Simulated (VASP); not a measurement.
# B2O: B into a neighbouring B vacancy, part 4 of 5

How hard is this move in B2O: B into a neighbouring B vacancy? Both ends are relaxed first, then a band of images between them. The start is a cell from a database of measured crystal structures.

VASP 6.6.1; PBE; plane waves and PAW (O, B).

So far. Step 3 (Relax the start): The run ended after 58 ionic steps, 8.610 eV below its first step, once the forces on the free atoms met EDIFFG = -0.05. Step 3 (Relax the start): B moved by 0.96 Å, so this state is no longer the site that was set up, and the path will join the minima actually found.

## Step 5: Going on with the relaxation

The relaxation goes on from where it stopped.

Contents of INCAR:

```
SYSTEM = B15O8
PREC = Normal
ENCUT = 400
EDIFF = 1E-05
NELM = 120
ISMEAR = 1
SIGMA = 0.15
LREAL = Auto
ALGO = Fast
GGA = PE
NBANDS = 69
LORBIT = 11
LWAVE = .FALSE.
LCHARG = .FALSE.
KPAR = 3
IBRION = 2
NSW = 60
ISIF = 2
EDIFFG = -0.05
POTIM = 0.25
MAXMIX = 40
ISYM = 0
```

Contents of POSCAR:

```
B15O8
1.0
    5.1655771848      0.0000000000      0.0000000000
   -2.5827885924      4.4735210672      0.0000000000
    0.0000000000      0.0000000000      8.8289920013
O B
8 15
Direct
    0.1672503023      0.3351251902      0.6585173803
    0.1620344322      0.8277643494      0.6583743030
    0.6723940254      0.3354274584      0.6588488352
    0.6660697723      0.8337508356      0.6644500623
    0.3284085390      0.1633529312      0.3381160780
    0.3324253547      0.6657926276      0.3386147160
    0.8329099050      0.1706163988      0.3374775742
    0.8325724872      0.6664076590      0.3398111630
    0.2223990053      0.9526473346      0.9566742071
    0.5601145596      0.2963811003      0.9686010882
    0.5658985711      0.6254197933      0.0380827849
    0.2361804946      0.2902721145      0.9635934298
    0.2353835610      0.6574697398      0.0154475059
    0.9332101072      0.3562197790      0.0009769910
    0.9362571651      0.6665533508      0.0206351924
    0.9958225743      0.9989315463      0.5987367626
    0.9972845681      0.4990086958      0.5984589401
    0.5023790045      0.9947753011      0.5938087184
    0.4995018440      0.5059243245      0.5972182304
    0.9979103477      0.9937600533      0.3982409509
    0.0006655185      0.4990834687      0.4044906454
    0.5054731414      0.0011600659      0.4023399349
    0.5016451171      0.5022595739      0.3992909347
```

Contents of KPOINTS:

```
Automatic mesh
0
Gamma
4 4 2
0 0 0
```

The projector-augmented-wave data sets are O and B (PBE family, release 64).

The run is started by

```console
> mpirun -np 3 vasp_std
```

The log of the run:

```text
[... set-up lines as in an earlier step ...]
 entering main loop
       N       E                     dE             d eps       ncg     rms          rms(c)
DAV:   1     0.336595302246E+03    0.33660E+03   -0.40230E+04  2760   0.102E+03
DAV:   2    -0.140342067122E+03   -0.47694E+03   -0.45253E+03  3404   0.252E+02
DAV:   3    -0.168883642738E+03   -0.28542E+02   -0.28209E+02  3464   0.604E+01
DAV:   4    -0.169288908166E+03   -0.40527E+00   -0.40383E+00  3456   0.742E+00
DAV:   5    -0.169297643866E+03   -0.87357E-02   -0.87255E-02  3379   0.102E+00    0.185E+01
RMM:   6    -0.161211344068E+03    0.80863E+01   -0.15011E+01  2760   0.123E+01    0.900E+00
RMM:   7    -0.159696482928E+03    0.15149E+01   -0.35415E+00  2760   0.558E+00    0.406E+00
RMM:   8    -0.159485025426E+03    0.21146E+00   -0.80651E-01  2760   0.240E+00    0.776E-01
RMM:   9    -0.159480490354E+03    0.45351E-02   -0.92447E-02  2760   0.991E-01    0.357E-01
RMM:  10    -0.159477668608E+03    0.28217E-02   -0.18131E-02  2768   0.399E-01    0.101E-01
RMM:  11    -0.159477512682E+03    0.15593E-03   -0.54552E-03  2781   0.208E-01    0.763E-02
RMM:  12    -0.159477479448E+03    0.33234E-04   -0.13576E-03  2809   0.101E-01    0.219E-02
RMM:  13    -0.159477516315E+03   -0.36867E-04   -0.37214E-04  2779   0.508E-02    0.133E-02
RMM:  14    -0.159477519026E+03   -0.27110E-05   -0.77702E-05  2406   0.227E-02
   1 F= -.15947752E+03 E0= -.15947713E+03  d E =-.159478E+03
 curvature:   0.00 expect dE= 0.000E+00 dE for cont linesearch  0.000E+00
 trial: gam= 0.00000 g(F)=  0.171E+01 g(S)=  0.000E+00 ort = 0.000E+00 (trialstep = 0.100E+01)
 search vector abs. value=  0.171E+01
 bond charge predicted
       N       E                     dE             d eps       ncg     rms          rms(c)
DAV:   1    -0.160494054337E+03   -0.10165E+01   -0.48965E+01  2941   0.237E+01    0.240E+00
RMM:   2    -0.160366040377E+03    0.12801E+00   -0.16347E+00  2760   0.407E+00    0.149E+00
RMM:   3    -0.160337178088E+03    0.28862E-01   -0.37309E-01  2760   0.202E+00    0.680E-01
RMM:   4    -0.160330001271E+03    0.71768E-02   -0.46346E-02  2763   0.680E-01    0.178E-01
RMM:   5    -0.160330781335E+03   -0.78006E-03   -0.11334E-02  2770   0.318E-01    0.962E-02
RMM:   6    -0.160330816331E+03   -0.34996E-04   -0.25605E-03  2794   0.145E-01    0.366E-02
RMM:   7    -0.160330815581E+03    0.75090E-06   -0.33505E-04  2736   0.450E-02    0.136E-02
RMM:   8    -0.160330818628E+03   -0.30471E-05   -0.80524E-05  2497   0.251E-02
   2 F= -.16033082E+03 E0= -.16032811E+03  d E =-.853300E+00
[... from here on, the cycles between the ionic steps are left out ...]
   3 F= -.16033487E+03 E0= -.16033211E+03  d E =-.857355E+00
   4 F= -.16044480E+03 E0= -.16044134E+03  d E =-.109923E+00
   5 F= -.16046752E+03 E0= -.16046273E+03  d E =-.132646E+00
   6 F= -.16049483E+03 E0= -.16048978E+03  d E =-.273086E-01
   7 F= -.16050200E+03 E0= -.16049693E+03  d E =-.344808E-01
   8 F= -.16051835E+03 E0= -.16051375E+03  d E =-.163503E-01
   9 F= -.16052138E+03 E0= -.16051696E+03  d E =-.193772E-01
  10 F= -.16052886E+03 E0= -.16052412E+03  d E =-.748169E-02
  11 F= -.16052897E+03 E0= -.16052413E+03  d E =-.759400E-02
  12 F= -.16053456E+03 E0= -.16052975E+03  d E =-.558420E-02
  13 F= -.16054623E+03 E0= -.16054452E+03  d E =-.172601E-01
  14 F= -.16054849E+03 E0= -.16054704E+03  d E =-.225790E-02
  15 F= -.16055101E+03 E0= -.16054963E+03  d E =-.478260E-02
  16 F= -.16055461E+03 E0= -.16055321E+03  d E =-.359380E-02
  17 F= -.16056190E+03 E0= -.16056052E+03  d E =-.108891E-01
  18 F= -.16056133E+03 E0= -.16055995E+03  d E =-.103169E-01
  19 F= -.16056408E+03 E0= -.16056272E+03  d E =-.130670E-01
  20 F= -.16056956E+03 E0= -.16056817E+03  d E =-.547836E-02
  21 F= -.16057252E+03 E0= -.16057100E+03  d E =-.844135E-02
  22 F= -.16057528E+03 E0= -.16057373E+03  d E =-.275843E-02
  23 F= -.16057790E+03 E0= -.16057624E+03  d E =-.537919E-02
  24 F= -.16058031E+03 E0= -.16057852E+03  d E =-.240869E-02
  25 F= -.16058383E+03 E0= -.16058111E+03  d E =-.592305E-02
  26 F= -.16058628E+03 E0= -.16058319E+03  d E =-.245050E-02
  27 F= -.16058690E+03 E0= -.16058353E+03  d E =-.307977E-02
  28 F= -.16058767E+03 E0= -.16058428E+03  d E =-.765363E-03
  29 F= -.16058772E+03 E0= -.16058432E+03  d E =-.810478E-03
  30 F= -.16058822E+03 E0= -.16058481E+03  d E =-.507473E-03
  31 F= -.16058836E+03 E0= -.16058494E+03  d E =-.646285E-03
 curvature:  -2.80 expect dE=-0.114E-02 dE for cont linesearch -0.472E-06
 trial: gam= 0.84385 g(F)=  0.409E-03 g(S)=  0.000E+00 ort =-0.133E-04 (trialstep = 0.152E+01)
 search vector abs. value=  0.113E-02
 bond charge predicted
       N       E                     dE             d eps       ncg     rms          rms(c)
DAV:   1    -0.160588792461E+03   -0.43825E-03   -0.64095E-02  2810   0.880E-01    0.632E-02
RMM:   2    -0.160588799705E+03   -0.72440E-05   -0.90188E-04  2760   0.113E-01    0.254E-02
RMM:   3    -0.160588800709E+03   -0.10032E-05   -0.11325E-04  2737   0.388E-02    0.111E-02
RMM:   4    -0.160588801890E+03   -0.11814E-05   -0.21110E-05  1974   0.152E-02
  32 F= -.16058880E+03 E0= -.16058522E+03  d E =-.440177E-03
 trial-energy change:   -0.000440  1 .order   -0.000427   -0.000605   -0.000248
 step:   2.5774(harm=  2.5774)  dis= 0.01005  next Energy=  -160.588874 (dE=-0.512E-03)
 reached required accuracy - stopping structural energy minimisation
```

Elapsed: 11 min, on 3 MPI ranks of AMD EPYC 7R43, shared host; peak memory 0.74 GiB.

Parts of OUTCAR (step 5):

```text
   NELECT =      93.0000    total number of electrons

 E-fermi :   4.7183

 k-point     1 :       0.0000    0.0000    0.0000
  band No.  band energies     occupation
    ...
     41       1.4639      2.00000
     42       1.4797      2.00000
     43       1.4912      2.00000
     44       2.8426      2.00000
     45       4.4956      2.05667
     46       5.1829     -0.00011
     47       5.3451     -0.00000
     48       6.5452     -0.00000
     49       6.8476     -0.00000
     50       6.8686     -0.00000
    ...

  Total      -40.2882583    -28.9488372      4.3802098      0.0201224     -0.0774486      0.0173733
  in kB     -316.3804287   -227.3328735     34.3974323      0.1580193     -0.6081974      0.1364312
  external PRESSURE =    -169.7719566 kB  Pullay stress =       0.0000000 kB

 POSITION                                       TOTAL-FORCE (eV/Angst)
 -----------------------------------------------------------------------------------
      0.00006      1.49238      5.79899        -0.016755      0.012792     -0.009235
     -1.29213      3.72975      5.80169         0.001310     -0.017573     -0.011139
      2.58171      1.49280      5.79882         0.014495      0.007501     -0.007523
      1.29056      3.72964      5.82546         0.004174     -0.002617     -0.016968
      1.29095      0.74625      3.00170        -0.002281      0.003615     -0.003892
     -0.00071      2.98312      3.00105         0.002212      0.004311      0.002034
      3.87369      0.74567      2.97932        -0.001405     -0.001230      0.003339
      2.58280      2.98382      3.00121        -0.009241     -0.005366      0.004307
     -1.27902      4.36444      8.77169         0.001960      0.008380      0.032843
      2.19147      1.35193      8.57692        -0.001283     -0.015814      0.015970
      1.30387      2.70132      0.23848         0.011992      0.026849     -0.007336
      0.41743      1.35215      8.57871        -0.026991     -0.007290      0.012594
     -0.39035      2.91258      0.18765         0.017271     -0.011885      0.013453
      3.88629      1.55587      8.55472         0.008913      0.003987      0.001168
      2.99745      2.91250      0.18972        -0.009664     -0.002528      0.001157
      2.57845      4.47351      5.26775        -0.013221     -0.002991     -0.006026
     -1.29215      2.23815      5.26056         0.003723     -0.008167     -0.004081
      0.00357      4.47337      5.26801         0.006242     -0.004034     -0.018555
      1.29073      2.24151      5.26797        -0.001469      0.016167      0.007200
      5.16111      0.00163      3.53515        -0.001865     -0.005767     -0.006148
      3.87378      2.23481      3.53255        -0.002579      0.002937      0.005060
      2.58582      0.00164      3.53479         0.007092     -0.003027      0.006203
      1.29046      2.23917      3.54066         0.007370      0.001749     -0.014424
 -----------------------------------------------------------------------------------
    total drift:                                0.000762      0.000935      0.027763

  FREE ENERGIE OF THE ION-ELECTRON SYSTEM (eV)
  ---------------------------------------------------
  free  energy   TOTEN  =      -160.5888018901 eV

  energy  without entropy=     -160.5780635860  energy(sigma->0) =     -160.58522246

[... 6 parts as in an earlier step ...]

[... 9 further parts left out ...]
```

The steps of the relaxation (22 of 32):

```
step  energy less that of the first step (eV)  largest force (eV/Å)
   1                                   0.0000                4.1036
   2                                  -0.8533                1.3051
   4                                  -0.9673                0.5337
   5                                  -0.9900                0.5646
   7                                  -1.0245                0.4113
   8                                  -1.0408                0.3062
  10                                  -1.0513                0.1425
  11                                  -1.0515                0.1606
  13                                  -1.0687                0.2856
  14                                  -1.0710                0.2631
  16                                  -1.0771                0.2587
  17                                  -1.0844                0.1824
  19                                  -1.0866                0.2413
  20                                  -1.0920                0.1480
  22                                  -1.0978                0.1375
  23                                  -1.1004                0.1891
  25                                  -1.1063                0.1088
  26                                  -1.1088                0.0693
  28                                  -1.1102                0.0608
  29                                  -1.1102                0.0598
  31                                  -1.1108                0.0508
  32                                  -1.1113                0.0340
```

The atoms that moved most (Å):

```
atom      dx      dy      dz  length
  B9   0.033   0.103   0.325   0.343
 B14  -0.014  -0.038  -0.283   0.286
 B11  -0.004  -0.097  -0.098   0.137
 B15  -0.117  -0.069   0.008   0.136
 B13   0.092  -0.029   0.051   0.109
 B12  -0.053   0.054   0.071   0.104
 B10   0.064   0.026   0.025   0.073
  O4   0.003   0.000  -0.041   0.041
```

Final coordinates:

```xyz
23
Lattice="5.1656 0.0000 0.0000 -2.5828 4.4735 0.0000 0.0000 0.0000 8.8290" Properties=species:S:1:pos:R:3 pbc="T T T"
O     0.0001    1.4924    5.7990
O    -1.2921    3.7298    5.8017
O     2.5817    1.4928    5.7988
O     1.2906    3.7296    5.8255
O     1.2910    0.7463    3.0017
O    -0.0007    2.9831    3.0011
O     3.8737    0.7457    2.9793
O     2.5828    2.9838    3.0012
B    -1.2790    4.3644    8.7717
B     2.1915    1.3519    8.5769
B     1.3039    2.7013    0.2385
B     0.4174    1.3521    8.5787
B    -0.3903    2.9126    0.1876
B     3.8863    1.5559   -0.2743
B     2.9974    2.9125    0.1897
B     2.5784    4.4735    5.2678
B     3.8734    2.2381    5.2606
B     0.0036    4.4734    5.2680
B     1.2907    2.2415    5.2680
B     2.5783    4.4751    3.5351
B    -1.2918    2.2348    3.5326
B     2.5858    0.0016    3.5348
B     1.2905    2.2392    3.5407
```

This step gave:

- electronic cycles: 165
- free energy (TOTEN): -160.5888 eV
- energy at zero smearing: -160.5852 eV
- Fermi energy: 4.718 eV

The run ended after 32 ionic steps, 1.111 eV below its first step, once the forces on the free atoms met EDIFFG = -0.05.

(Part 4 of 5 ends here.)

[Lines on the potential files, build, host, timing and source positions are cut from VASP's logs without a mark.]

[Logs are printed without paths, hosts, clocks, repeated set-up lines and the standing remarks that a program may print on its own settings, such as how far it seeks lower states.]

[Hosts, paths, dates, database ids (printed as entryN), source tags and the programs' standing remarks are cut or masked in the printed files.]

[Runs that stopped without an error message from VASP are left out.]
